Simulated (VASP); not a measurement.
# K2BrCl (R-3m) in VASP: single point with PBEsol

Aim: the single point of K2BrCl with PBEsol.

Program: VASP 6.6.1. These are calculated values, not measurements. Logs are shortened: lines on timing, memory, paths and dates and some standing lists are left out, and cuts for length are marked.

## (1) The cell of the first run

The structure is trigonal, space group R-3m (No. 166). The conventional cell has a = 4.561 Å, b = 4.561 Å, c = 22.399 Å, α = 90.00°, β = 90.00°, γ = 120.00°. Within 4.2 Å of K (site symmetry 3m) lie 3 Cl at 3.18 Å and 3 Br at 3.28 Å. Within 4.3 Å of Br (site symmetry -3m) lie 6 K at 3.28 Å. Cl (site symmetry -3m) has 6 K at 3.18 Å within 4.2 Å.

## (2) Single point, PBEsol

Contents of INCAR:

```
PREC     = Accurate       # precision mode
ENCUT    = 520            # plane-wave cutoff, eV
EDIFF    = 1E-6           # SCF threshold, eV
ISMEAR   = 0              # smearing method
SIGMA    = 0.05           # smearing width, eV
LREAL    = F              # projectors in reciprocal space
LASPH    = T              # aspherical terms in the spheres
NELM     = 80             # most SCF steps
ALGO     = Normal         # electronic algorithm
ISIF     = 2              # what is computed and relaxed
LWAVE    = F              # write WAVECAR
LCHARG   = F              # write CHGCAR
GGA      = PS             # functional
NBANDS   = 24             # bands
```

Contents of KPOINTS:

```
regular mesh
0
Gamma
  6 6 6
```

Contents of POSCAR:

```
K2BrCl
1.0
    2.2806333920      1.3167243028      7.4664346505
   -2.2806333920      1.3167243028      7.4664346505
    0.0000000000     -2.6334486056      7.4664346505
K Br Cl
2 1 1
Direct
    0.7461906900      0.7461906900      0.7461906900
    0.2538093100      0.2538093100      0.2538093100
    0.5000000000      0.5000000000      0.5000000000
    0.0000000000      0.0000000000      0.0000000000
```

Potentials or basis: VASP PAW PBE potentials, release 64 (K_sv, Br, Cl).

The run is started by

```
$ cat potpaw_PBE.64/K_sv/POTCAR potpaw_PBE.64/Br/POTCAR potpaw_PBE.64/Cl/POTCAR > POTCAR
$ mpirun -np 1 vasp_std > vasp.out
```

OUTCAR:

```text
PREC = Accurate
   ENCUT = 520
   EDIFF = 1E-6
   ISMEAR = 0
   LREAL = F
   LASPH = T
   NELM = 80
   ISIF = 2
   GGA = PS

 ion  position               nearest neighbor table
   1  0.746  0.746  0.746-   4 3.18   4 3.18   4 3.18   3 3.28   3 3.28   3 3.28
   2  0.254  0.254  0.254-   4 3.18   4 3.18   4 3.18   3 3.28   3 3.28   3 3.28
   3  0.500  0.500  0.500-   2 3.28   2 3.28   1 3.28   1 3.28   2 3.28   1 3.28
   4  0.000  0.000  0.000-   1 3.18   1 3.18   2 3.18   2 3.18   1 3.18   2 3.18

  LATTYP: Found a trigonal (rhomboedric) cell.
 ALAT       =     7.9172405514
 COS(alpha) =     0.8340438801

  Lattice vectors:

 A1 = (   2.2806333920,   1.3167243028,   7.4664346505)
 A2 = (  -2.2806333920,   1.3167243028,   7.4664346505)
 A3 = (   0.0000000000,  -2.6334486056,   7.4664346505)

Analysis of symmetry for initial positions (statically):
=====================================================================
 Subroutine PRICEL returns:
 Original cell was already a primitive cell.

 Routine SETGRP: Setting up the symmetry group for a
 trigonal (rhombohedral) supercell.

 Subroutine GETGRP returns: Found 12 space group operations
 (whereof 12 operations were pure point group operations)
 out of a pool of 12 trial point group operations.

The static configuration has the point symmetry D_3d.

Analysis of symmetry for dynamics (positions and initial velocities):
=====================================================================
 Subroutine PRICEL returns:
 Original cell was already a primitive cell.

 Routine SETGRP: Setting up the symmetry group for a
 trigonal (rhombohedral) supercell.

 Subroutine GETGRP returns: Found 12 space group operations
 (whereof 12 operations were pure point group operations)
 out of a pool of 12 trial point group operations.

The dynamic configuration has the point symmetry D_3d.

 Subroutine INISYM returns: Found 12 space group operations
 (whereof 12 operations are pure point group operations),
 and found     1 'primitive' translations

----------------------------------------------------------------------------------------

                                     Primitive cell

  volume of cell :     134.5287

  direct lattice vectors                    reciprocal lattice vectors
     2.280633392  1.316724303  7.466434651     0.219237341  0.126576738  0.044644244
    -2.280633392  1.316724303  7.466434651    -0.219237341  0.126576738  0.044644244
     0.000000000 -2.633448606  7.466434651     0.000000000 -0.253153475  0.044644244

  length of vectors
     7.917240551  7.917240551  7.917240551     0.257059897  0.257059897  0.257059897

  position of ions in fractional coordinates (direct lattice)
     0.746190690  0.746190690  0.746190690
     0.253809310  0.253809310  0.253809310
     0.500000000  0.500000000  0.500000000
     0.000000000  0.000000000  0.000000000

  ion indices of the primitive-cell ions
   primitive index   ion index
                 1           1
                 2           2
                 3           3
                 4           4

----------------------------------------------------------------------------------------

 KPOINTS: regular mesh

Automatic generation of k-mesh.
 Grid dimensions read from file:
 generate k-points for:    6    6    6

 Generating k-lattice:

  Cartesian coordinates                     Fractional coordinates (reciprocal lattice)
     0.036539557  0.021096123  0.007440707     0.166666667  0.000000000  0.000000000
    -0.036539557  0.021096123  0.007440707     0.000000000  0.166666667  0.000000000
     0.000000000 -0.042192246  0.007440707     0.000000000  0.000000000  0.166666667

  Length of vectors
     0.042843316  0.042843316  0.042843316

  Shift w.r.t. Gamma in fractional coordinates (k-lattice)
     0.000000000  0.000000000  0.000000000

 Subroutine IBZKPT returns following result:
 ===========================================

 Found     32 irreducible k-points:

 Following reciprocal coordinates:
            Coordinates               Weight
  0.000000  0.000000  0.000000      1.000000
  0.166667  0.000000 -0.000000      6.000000
  0.333333  0.000000  0.000000      6.000000
  0.500000  0.000000  0.000000      3.000000
  0.166667  0.166667 -0.000000      6.000000
  0.333333  0.166667  0.000000     12.000000
[... 16 lines left out ...]
  0.500000  0.500000  0.166667      6.000000
 -0.333333  0.500000  0.166667     12.000000
 [... further k-points ...]
   k-points           NKPTS =     32   k-points in BZ     NKDIM =     32   number of bands    NBANDS=     24
   number of dos      NEDOS =    301   number of ions     NIONS =      4
   total plane-waves  NPLWV = 216000
   dimension x,y,z NGX =    60 NGY =   60 NGZ =   60
   dimension x,y,z NGXF=   120 NGYF=  120 NGZF=  120
   ions per type =               2   1   1
   NGX,Y,Z   is equivalent  to a cutoff of  12.60, 12.60, 12.60 a.u.
   NGXF,Y,Z  is equivalent  to a cutoff of  25.20, 25.20, 25.20 a.u.
 SYSTEM =  unknown system
   PREC   = accura    normal or accurate (medium, high low for compatibility)
   ISTART =      0    job   : 0-new  1-cont  2-samecut
   ICHARG =      2    charge: 1-file 2-atom 10-const
   ISPIN  =      1    spin polarized calculation?
   LNONCOLLINEAR =      F non collinear calculations
   LSORBIT =      F    spin-orbit coupling
   LASPH  =      T    aspherical Exc in radial PAW
   ENCUT  =  520.0 eV  38.22 Ry    6.18 a.u.  14.72 14.72 14.72*2*pi/ulx,y,z
   NELM   =     80;   NELMIN=  2; NELMDL= -5     # of ELM steps
   EDIFF  = 0.1E-05   stopping-criterion for ELM
   LREAL  =      F    real-space projection
   EDIFFG = 0.1E-04   stopping-criterion for IOM
   NSW    =      0    number of steps for IOM
   IBRION =     -1    ionic relax: 0-MD 1-quasi-New 2-CG
   NFREE  =      0    steps in history (QN), initial steepest desc. (CG)
   ISIF   =      2    stress and relaxation
   ISYM   =      2    0-nonsym 1-usesym 2-fastsym
   POTIM  = 0.5000    time-step for ionic-motion
   TEBEG  =    0.0;   TEEND  =   0.0 temperature during run
   PSTRESS=    0.0 pullay stress
   NELECT =      32.0000    total number of electrons
   NUPDOWN=      -1.0000    fix difference up-down
   EMIN   =  10.00;   EMAX   =-10.00  energy-range for DOS
   EFERMI =   0.00;   METHOD = LEGACY
   ISMEAR =     0;   SIGMA  =   0.05  broadening in eV -4-tet -1-fermi 0-gaus
   EFERMI_NEDOS =   21; number of points for ismear=-14 and -15
   IALGO  =     38    algorithm
   IMIX   =      4    mixing-type and parameters
     AMIX     =   0.40;   BMIX     =  1.00
     AMIX_MAG =   1.60;   BMIX_MAG =  1.00
  volume/ion in A,a.u.               =      33.63       226.96
  Fermi-wavevector in a.u.,A,eV,Ry     =   1.014347  1.916838 13.999032  1.028900
  Thomas-Fermi vector in A             =   2.147569
   LORBIT       =      0    0 simple, 1 ext, 2 COOP (PROOUT), +10 PAW based schemes
   GGA     = PS    functional components
   LHFCALC =     F    Hartree Fock is set to
   AEXX    =    0.0000 exact exchange contribution
   IVDW    =     0    specifies the selected vdW correction
   LEPSILON=     F    determine dielectric tensor
   LRPA    =     F    only Hartree local field effects (RPA)
 non-spin polarized calculation
 Gauss-broadening in eV      SIGMA  =   0.05
  energy-cutoff  :      520.00
  volume of cell :      134.53
 maximum number of plane-waves:      3661
   NGX = 29   NGY = 29   NGZ = 29

 number of electron      31.9999999 magnetization

 Free energy of the ion-electron system (eV)
  ---------------------------------------------------
  ext. energy  EPLUGINS =         0.00000000
  ---------------------------------------------------
  free energy    TOTEN  =       -13.46718800 eV

  energy without entropy =      -13.46718800  energy(sigma->0) =      -13.46718800

 E-fermi :  -1.4419     XC(G=0):  -7.6158

 val. band max:       -1.6950086821   @ k =   0.0000   0.0000   0.0000
 cond. band min:       2.7399135342   @ k =   0.0000   0.0000   0.0000
 fundamental gap:      4.4349222163
 Fermi energy:        -1.4418684138

 k-point     1 :       0.0000    0.0000    0.0000
  band No.  band energies     occupation
      1     -29.2345      2.00000
      2     -29.2262      2.00000
      3     -14.2994      2.00000
      4     -14.0247      2.00000
      5     -12.7770      2.00000
      6     -12.7770      2.00000
[... 16 lines left out ...]
     23       6.8823      0.00000
     24       6.8823      0.00000

 k-point     2 :       0.1667    0.0000   -0.0000
  band No.  band energies     occupation
      1     -29.2326      2.00000
      2     -29.2255      2.00000
      3     -14.2749      2.00000
      4     -14.0365      2.00000
      5     -12.8059      2.00000
      6     -12.7832      2.00000
[... 16 lines left out ...]
     23       7.0790      0.00000
     24       7.3011      0.00000

 k-point     3 :       0.3333    0.0000    0.0000
  band No.  band energies     occupation
      1     -29.2286      2.00000
      2     -29.2245      2.00000
      3     -14.2574      2.00000
      4     -14.0113      2.00000
      5     -12.8534      2.00000
      6     -12.7953      2.00000
[... 16 lines left out ...]
     23       7.5197      0.00000
     24       7.5769      0.00000

 k-point     4 :       0.5000    0.0000    0.0000
  band No.  band energies     occupation
      1     -29.2257      2.00000
      2     -29.2248      2.00000
      3     -14.2507      2.00000
      4     -13.9975      2.00000
      5     -12.8323      2.00000
      6     -12.8113      2.00000
[... 16 lines left out ...]
     23       7.9503      0.00000
     24       8.0564      0.00000

 k-point     5 :       0.1667    0.1667   -0.0000
  band No.  band energies     occupation
      1     -29.2325      2.00000
      2     -29.2256      2.00000
      3     -14.2731      2.00000
      4     -14.0397      2.00000
      5     -12.7992      2.00000
      6     -12.7868      2.00000
[... 16 lines left out ...]
     23       7.2231      0.00000
     24       7.2425      0.00000

 k-point     6 :       0.3333    0.1667    0.0000
  band No.  band energies     occupation
      1     -29.2295      2.00000
      2     -29.2248      2.00000
      3     -14.2607      2.00000
      4     -14.0193      2.00000
      5     -12.8308      2.00000
      6     -12.8107      2.00000
[... 16 lines left out ...]
     23       7.2855      0.00000
     24       7.5463      0.00000
[... 379 lines left out ...]
 k-point    21 :      -0.3333    0.3333    0.1667
  band No.  band energies     occupation
      1     -29.2257      2.00000
      2     -29.2248      2.00000
      3     -14.2538      2.00000
      4     -13.9923      2.00000
      5     -12.8282      2.00000
      6     -12.8136      2.00000
[... 16 lines left out ...]
     23       7.8022      0.00000
     24       8.1456      0.00000

 k-point    22 :      -0.1667    0.3333    0.1667
  band No.  band energies     occupation
      1     -29.2265      2.00000
      2     -29.2240      2.00000
      3     -14.2648      2.00000
      4     -13.9719      2.00000
      5     -12.8692      2.00000
      6     -12.8338      2.00000
[... 16 lines left out ...]
     23       7.5644      0.00000
     24       7.7556      0.00000

 k-point    23 :       0.5000    0.5000    0.1667
  band No.  band energies     occupation
      1     -29.2278      2.00000
      2     -29.2252      2.00000
      3     -14.2760      2.00000
      4     -13.9874      2.00000
      5     -12.8190      2.00000
      6     -12.8072      2.00000
[... 16 lines left out ...]
     23       7.7607      0.00000
     24       7.8124      0.00000

 k-point    24 :      -0.3333    0.5000    0.1667
  band No.  band energies     occupation
      1     -29.2260      2.00000
      2     -29.2245      2.00000
      3     -14.2635      2.00000
      4     -13.9783      2.00000
      5     -12.8482      2.00000
      6     -12.8061      2.00000
[... 16 lines left out ...]
     23       7.9657      0.00000
     24       8.1447      0.00000

 [... further k-points ...]

------------------------ aborting loop because EDIFF is reached ----------------------------------------

  FORCE on cell =-STRESS in cart. coord.  units (eV):
  Direction    XX          YY          ZZ          XY          YZ          ZX
  --------------------------------------------------------------------------------------
  -------------------------------------------------------------------------------------
  Total       -0.3358981     -0.3358981     -0.3324430      0.0000000      0.0000000      0.0000000
  in kB       -4.0003991     -4.0003991     -3.9592505      0.0000000      0.0000000      0.0000000
  external PRESSURE =      -3.9866829 kB  Pullay stress =       0.0000000 kB

 VOLUME and BASIS-vectors are now :
 -----------------------------------------------------------------------------
  energy-cutoff  :      520.00
  volume of cell :      134.53
      direct lattice vectors                 reciprocal lattice vectors
     2.280633392  1.316724303  7.466434651     0.219237341  0.126576738  0.044644244
    -2.280633392  1.316724303  7.466434651    -0.219237341  0.126576738  0.044644244
     0.000000000 -2.633448606  7.466434651     0.000000000 -0.253153475  0.044644244

 POSITION                                       TOTAL-FORCE (eV/Angst)
 -----------------------------------------------------------------------------------
      0.00000      0.00000     16.71415         0.000000      0.000000     -0.006177
      0.00000      0.00000      5.68515         0.000000     -0.000000      0.006177
      0.00000      0.00000     11.19965         0.000000      0.000000      0.000000
      0.00000      0.00000      0.00000         0.000000     -0.000000     -0.000000
 -----------------------------------------------------------------------------------
    total drift:                                0.000000     -0.000000      0.000000

  FREE ENERGIE OF THE ION-ELECTRON SYSTEM (eV)
  ---------------------------------------------------
  free  energy   TOTEN  =       -13.4671880018 eV

  energy  without entropy=      -13.4671880018  energy(sigma->0) =      -13.46718800
```

It took 9.7 min on 1 thread of AMD EPYC 7R13, shared host; peak memory 0.51 GiB.

What came out:

```yaml
Free_energy: -13.4672 eV
Pressure: -0.4 GPa
Largest_force: 0.006 eV/Å
Band_gap_on_the_k_mesh: 4.43 eV
```

Forces on the atoms (eV/Å):
```
K    0.000  0.000 -0.006
K    0.000  0.000  0.006
Br   0.000  0.000  0.000
Cl   0.000  0.000  0.000
```

Caveat: the PAW data sets were made with another functional, which shifts forces and pressure a little.
